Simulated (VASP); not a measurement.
# FeO (Wuestite) (R-3m) in VASP: single point with PBE+U

Aim: the single point of FeO (Wuestite) with PBE+U.

All numbers are computed with VASP 6.6.1; they aren't measurements. Logs are shortened: lines on timing, memory, paths and dates and some standing lists are left out, and cuts for length are marked.

**1. The crystal as given**

Symmetry: R-3m, No. 166, trigonal system. Conventional cell: a = 3.038 Å, b = 3.038 Å, c = 7.559 Å, α = 90.00°, β = 90.00°, γ = 120.00°. Fe (site symmetry -3m) has 6 O at 2.16 Å as nearest neighbours. O (site symmetry -3m) has 6 Fe at 2.16 Å as nearest neighbours.

**2. Single point, PBE+U, collinear spin, typed start**

Input file INCAR:

```
SYSTEM = FeO
PREC     = Accurate       ! precision mode
ENCUT    = 520            ! plane-wave cutoff, eV
EDIFF    = 1E-6           ! SCF threshold, eV
ISMEAR   = -1             ! smearing method
SIGMA    = 0.02           ! smearing width, eV
LREAL    = .FALSE.        ! projectors in reciprocal space
LASPH    = .TRUE.         ! aspherical terms in the spheres
NELM     = 150            ! most SCF steps
ALGO     = Normal         ! electronic algorithm
ISIF     = 2              ! what is computed and relaxed
LWAVE    = .FALSE.        ! write WAVECAR
LCHARG   = .FALSE.        ! write CHGCAR
ISPIN    = 2              ! spin polarisation
MAGMOM   = 3.111 0        ! initial moments
LORBIT   = 11             ! projections on sites
NUPDOWN  = 3.111          ! fixed moment
LMAXMIX  = 4              ! l up to which the mixer works
LDAU     = .TRUE.         ! DFT+U
LDAUTYPE = 2            
LDAUL    = 2 -1           ! shell
LDAUU    = 4.5 0          ! U, eV
LDAUJ    = 0 0          
LDAUPRINT= 1            
GGA      = PE             ! functional
NBANDS   = 18             ! bands
```

Input file KPOINTS:

```
regular mesh
0
G
  7 7 7
  0 0 0
```

Input file POSCAR:

```
FeO
1.0
    1.5188209023      0.8768916568      2.5195772846
   -1.5188209023      0.8768916568      2.5195772846
    0.0000000000     -1.7537833135      2.5195772846
Fe O
1 1
Direct
    0.0000000000      0.0000000000      0.0000000000
    0.5000000000      0.5000000000      0.5000000000
```

Potentials or basis: VASP PAW PBE potentials, release 64 (Fe, O).

Command:

```console
> cat potpaw_PBE.64/Fe/POTCAR potpaw_PBE.64/O/POTCAR > POTCAR
> mpirun -np 1 vasp_std > vasp.out
```

OUTCAR:

```text
SYSTEM = FeO
   PREC = Accurate
   ENCUT = 520
   EDIFF = 1E-6
   ISMEAR = -1
   LREAL = .FALSE.
   LASPH = .TRUE.
   NELM = 150
   ISIF = 2
   ISPIN = 2
   LORBIT = 11
   NUPDOWN = 3.111
   GGA = PE

 ion  position               nearest neighbor table
   1  0.000  0.000  0.000-   2 2.16   2 2.16   2 2.16   2 2.16   2 2.16   2 2.16
   2  0.500  0.500  0.500-   1 2.16   1 2.16   1 2.16   1 2.16   1 2.16   1 2.16

  LATTYP: Found a trigonal (rhomboedric) cell.
 ALAT       =     3.0698575869
 COS(alpha) =     0.5104391626

  Lattice vectors:

 A1 = (   1.5188209023,   0.8768916568,   2.5195772846)
 A2 = (  -1.5188209023,   0.8768916568,   2.5195772846)
 A3 = (   0.0000000000,  -1.7537833135,   2.5195772846)

Analysis of symmetry for initial positions (statically):
=====================================================================
 Subroutine PRICEL returns:
 Original cell was already a primitive cell.

 Routine SETGRP: Setting up the symmetry group for a
 trigonal (rhombohedral) supercell.

 Subroutine GETGRP returns: Found 12 space group operations
 (whereof 12 operations were pure point group operations)
 out of a pool of 12 trial point group operations.

The static configuration has the point symmetry D_3d.

Analysis of symmetry for dynamics (positions and initial velocities):
=====================================================================
 Subroutine PRICEL returns:
 Original cell was already a primitive cell.

 Routine SETGRP: Setting up the symmetry group for a
 trigonal (rhombohedral) supercell.

 Subroutine GETGRP returns: Found 12 space group operations
 (whereof 12 operations were pure point group operations)
 out of a pool of 12 trial point group operations.

The dynamic configuration has the point symmetry D_3d.

Analysis of structural, dynamic, and magnetic symmetry:
=====================================================================
 Subroutine PRICEL returns:
 Original cell was already a primitive cell.

 Routine SETGRP: Setting up the symmetry group for a
 trigonal (rhombohedral) supercell.

 Subroutine GETGRP returns: Found 12 space group operations
 (whereof 12 operations were pure point group operations)
 out of a pool of 12 trial point group operations.

The overall configuration has the point symmetry D_3d.

 Subroutine INISYM returns: Found 12 space group operations
 (whereof 12 operations are pure point group operations),
 and found     1 'primitive' translations

----------------------------------------------------------------------------------------

                                     Primitive cell

  volume of cell :      20.1341

  direct lattice vectors                    reciprocal lattice vectors
     1.518820902  0.876891657  2.519577285     0.329202738  0.190065290  0.132297324
    -1.518820902  0.876891657  2.519577285    -0.329202738  0.190065290  0.132297324
     0.000000000 -1.753783314  2.519577285     0.000000000 -0.380130579  0.132297324

  length of vectors
     3.069857587  3.069857587  3.069857587     0.402494521  0.402494521  0.402494521

  position of ions in fractional coordinates (direct lattice)
     0.000000000  0.000000000  0.000000000
     0.500000000  0.500000000  0.500000000

  ion indices of the primitive-cell ions
   primitive index   ion index
                 1           1
                 2           2

----------------------------------------------------------------------------------------

 KPOINTS: regular mesh

Automatic generation of k-mesh.
 Grid dimensions read from file:
 generate k-points for:    7    7    7

[... 63 lines left out ...]
   EDIFF  = 0.1E-05   stopping-criterion for ELM
   LREAL  =      F    real-space projection
   EDIFFG = 0.1E-04   stopping-criterion for IOM
   NSW    =      0    number of steps for IOM
   IBRION =     -1    ionic relax: 0-MD 1-quasi-New 2-CG
   NFREE  =      0    steps in history (QN), initial steepest desc. (CG)
   ISIF   =      2    stress and relaxation
   ISYM   =      2    0-nonsym 1-usesym 2-fastsym
   POTIM  = 0.5000    time-step for ionic-motion
   TEBEG  =    0.0;   TEEND  =   0.0 temperature during run
   PSTRESS=    0.0 pullay stress
   NELECT =      14.0000    total number of electrons
   NUPDOWN=       3.1110    fix difference up-down
   EMIN   =  10.00;   EMAX   =-10.00  energy-range for DOS
   EFERMI =   0.00;   METHOD = LEGACY
   ISMEAR =    -1;   SIGMA  =   0.02  broadening in eV -4-tet -1-fermi 0-gaus
   EFERMI_NEDOS =   21; number of points for ismear=-14 and -15
   IALGO  =     38    algorithm
   IMIX   =      4    mixing-type and parameters
     AMIX     =   0.40;   BMIX     =  1.00
     AMIX_MAG =   1.60;   BMIX_MAG =  1.00
  volume/ion in A,a.u.               =      10.07        67.94
  Fermi-wavevector in a.u.,A,eV,Ry     =   1.450353  2.740770 28.620176  2.103524
  Thomas-Fermi vector in A             =   2.567975
   LORBIT       =     11    0 simple, 1 ext, 2 COOP (PROOUT), +10 PAW based schemes
 LDA+U is selected, type is set to LDAUTYPE =  2
   angular momentum for each species LDAUL =     2   -1
   U (eV)           for each species LDAUU =   4.5  0.0
   J (eV)           for each species LDAUJ =   0.0  0.0
   GGA     = PE    functional components
   LHFCALC =     F    Hartree Fock is set to
   AEXX    =    0.0000 exact exchange contribution
   IVDW    =     0    specifies the selected vdW correction
   LEPSILON=     F    determine dielectric tensor
   LRPA    =     F    only Hartree local field effects (RPA)
 spin polarized calculation
  energy-cutoff  :      520.00
  volume of cell :       20.13
 maximum number of plane-waves:       556
   NGX = 11   NGY = 11   NGZ = 11

atom =   1  type =  1  l = 2

 onsite density matrix

spin component  1

  0.9486  0.0000  0.0000  0.0263 -0.0000
  0.0000  0.9192  0.0000 -0.0000  0.0263
  0.0000  0.0000  0.9675  0.0000 -0.0000
  0.0263 -0.0000  0.0000  0.9192 -0.0000
 -0.0000  0.0263 -0.0000 -0.0000  0.9486

spin component  2

  0.3494  0.0000 -0.0000  0.2950  0.0000
  0.0000  0.4123 -0.0000  0.0000  0.2950
 -0.0000 -0.0000  0.0353 -0.0000 -0.0000
  0.2950  0.0000 -0.0000  0.4123 -0.0000
  0.0000  0.2950 -0.0000 -0.0000  0.3494

 occupancies and eigenvectors

  o =  0.0353  v =  0.0000  0.0000  0.0000  0.0000  0.0000  0.0000  0.0000 -1.0000 -0.0000 -0.0000      0.0000  0.0000  0.0000  0.0000  0.0000  0.0000  0.0000  0.0000  0.0000  0.0000
  o =  0.0842  v =  0.0000  0.0000  0.0000  0.0000  0.0000 -0.0000 -0.6686 -0.0000  0.0000  0.7436      0.0000  0.0000  0.0000  0.0000  0.0000  0.0000  0.0000  0.0000  0.0000  0.0000
  o =  0.0842  v =  0.0000  0.0000  0.0000  0.0000  0.0000 -0.7436  0.0000 -0.0000  0.6686 -0.0000      0.0000  0.0000  0.0000  0.0000  0.0000  0.0000  0.0000  0.0000  0.0000  0.0000
  o =  0.6776  v =  0.0000  0.0000  0.0000  0.0000  0.0000 -0.0000  0.7436 -0.0000  0.0000  0.6686      0.0000  0.0000  0.0000  0.0000  0.0000  0.0000  0.0000  0.0000  0.0000  0.0000
  o =  0.6776  v =  0.0000  0.0000  0.0000  0.0000  0.0000  0.6686  0.0000 -0.0000  0.7436  0.0000      0.0000  0.0000  0.0000  0.0000  0.0000  0.0000  0.0000  0.0000  0.0000  0.0000
  o =  0.9037  v =  0.0000  0.8621 -0.0000 -0.0000 -0.5067  0.0000  0.0000  0.0000  0.0000  0.0000      0.0000  0.0000  0.0000  0.0000  0.0000  0.0000  0.0000  0.0000  0.0000  0.0000
  o =  0.9037  v =  0.5067 -0.0000  0.0000 -0.8621  0.0000  0.0000  0.0000  0.0000  0.0000  0.0000      0.0000  0.0000  0.0000  0.0000  0.0000  0.0000  0.0000  0.0000  0.0000  0.0000
  o =  0.9640  v =  0.0000 -0.5067 -0.0000  0.0000 -0.8621  0.0000  0.0000  0.0000  0.0000  0.0000      0.0000  0.0000  0.0000  0.0000  0.0000  0.0000  0.0000  0.0000  0.0000  0.0000
  o =  0.9640  v =  0.8621  0.0000  0.0000  0.5067  0.0000  0.0000  0.0000  0.0000  0.0000  0.0000      0.0000  0.0000  0.0000  0.0000  0.0000  0.0000  0.0000  0.0000  0.0000  0.0000
  o =  0.9675  v = -0.0000  0.0000 -1.0000 -0.0000  0.0000  0.0000  0.0000  0.0000  0.0000  0.0000      0.0000  0.0000  0.0000  0.0000  0.0000  0.0000  0.0000  0.0000  0.0000  0.0000

 number of electron      13.9999998 magnetization       3.1110002

 Free energy of the ion-electron system (eV)
  ---------------------------------------------------
  ext. energy  EPLUGINS =         0.00000000
  ---------------------------------------------------
  free energy    TOTEN  =       -12.17850927 eV

  energy without entropy =      -12.17186763  energy(sigma->0) =      -12.17518845

 E-fermi :   5.7542     XC(G=0): -12.0834

 val. band max:        5.7536000430   @ k =  -0.2857   0.2857   0.0000
 cond. band min:       4.4912569896   @ k =  -0.1429   0.2857   0.1429
 fundamental gap:     -1.2623430535
 Fermi energy:         4.4873699219

 spin component 1

 k-point     1 :       0.0000    0.0000    0.0000
  band No.  band energies     occupation
      1     -14.5192      1.00000
      2       0.3843      1.00000
      3       1.2005      1.00000
      4       1.2005      1.00000
      5       1.4040      1.00000
      6       1.4040      1.00000
[... 1001 lines left out ...]
     17      33.4536      0.00000
     18      36.0511      0.00000

 [... further k-points ...]

------------------------ aborting loop because EDIFF is reached ----------------------------------------

  FORCE on cell =-STRESS in cart. coord.  units (eV):
  Direction    XX          YY          ZZ          XY          YZ          ZX
  --------------------------------------------------------------------------------------
  -------------------------------------------------------------------------------------
  Total       -0.2306428     -0.2306428     -0.6014805      0.0000000     -0.0000000      0.0000000
  in kB      -18.3535073    -18.3535073    -47.8630887      0.0000000     -0.0000000      0.0000000
  external PRESSURE =     -28.1900344 kB  Pullay stress =       0.0000000 kB

 VOLUME and BASIS-vectors are now :
 -----------------------------------------------------------------------------
  energy-cutoff  :      520.00
  volume of cell :       20.13
      direct lattice vectors                 reciprocal lattice vectors
     1.518820902  0.876891657  2.519577285     0.329202738  0.190065290  0.132297324
    -1.518820902  0.876891657  2.519577285    -0.329202738  0.190065290  0.132297324
     0.000000000 -1.753783314  2.519577285     0.000000000 -0.380130579  0.132297324

 POSITION                                       TOTAL-FORCE (eV/Angst)
 -----------------------------------------------------------------------------------
      0.00000      0.00000      0.00000        -0.000000      0.000000      0.000000
      0.00000      0.00000      3.77937         0.000000     -0.000000     -0.000000
 -----------------------------------------------------------------------------------
    total drift:                               -0.000000      0.000000     -0.000000

  FREE ENERGIE OF THE ION-ELECTRON SYSTEM (eV)
  ---------------------------------------------------
  free  energy   TOTEN  =       -12.1785092749 eV

  energy  without entropy=      -12.1718676305  energy(sigma->0) =      -12.17518845

 total charge

# of ion       s       p       d       tot
------------------------------------------
    1        0.277   0.340   6.238   6.855
    2        1.561   3.409   0.000   4.971
--------------------------------------------------
tot          1.838   3.749   6.238  11.825

 magnetization (x)

# of ion       s       p       d       tot
------------------------------------------
    1        0.028   0.019   3.139   3.187
    2        0.015  -0.080   0.000  -0.064
--------------------------------------------------
tot          0.043  -0.060   3.139   3.122
```

Run time: 35 s. Hardware: 1 thread of Intel Xeon Platinum 8259CL at 2.50GHz (Skylake/Cascade Lake), shared host; peak memory 0.16 GiB.

Results:

| Property | Result |
| --- | --- |
| Free energy | -12.1785 eV |
| Pressure | -2.8 GPa |
| Net moment | 3.11 μB per cell |
| Site moments | Fe +3.19; O -0.06 μB |
| Valence electrons inside the program's atomic spheres | Fe 6.86; O 4.97 |

Eigenvalues of the final occupation matrices:
```tsv
site	spin	trace	eigenvalues
site 1 d	1	4.70	0.90 0.90 0.96 0.96 0.97
site 1 d	2	1.56	0.04 0.08 0.08 0.68 0.68
```

Caveat: the k mesh is coarse (spacing up to 0.36 Å⁻¹), so the values aren't converged; the total moment is fixed, so each spin has its own Fermi level; a cell with one magnetic atom can't hold antiferromagnetic order, which such compounds often take. The state reached can hang on the start; a lower one may exist.
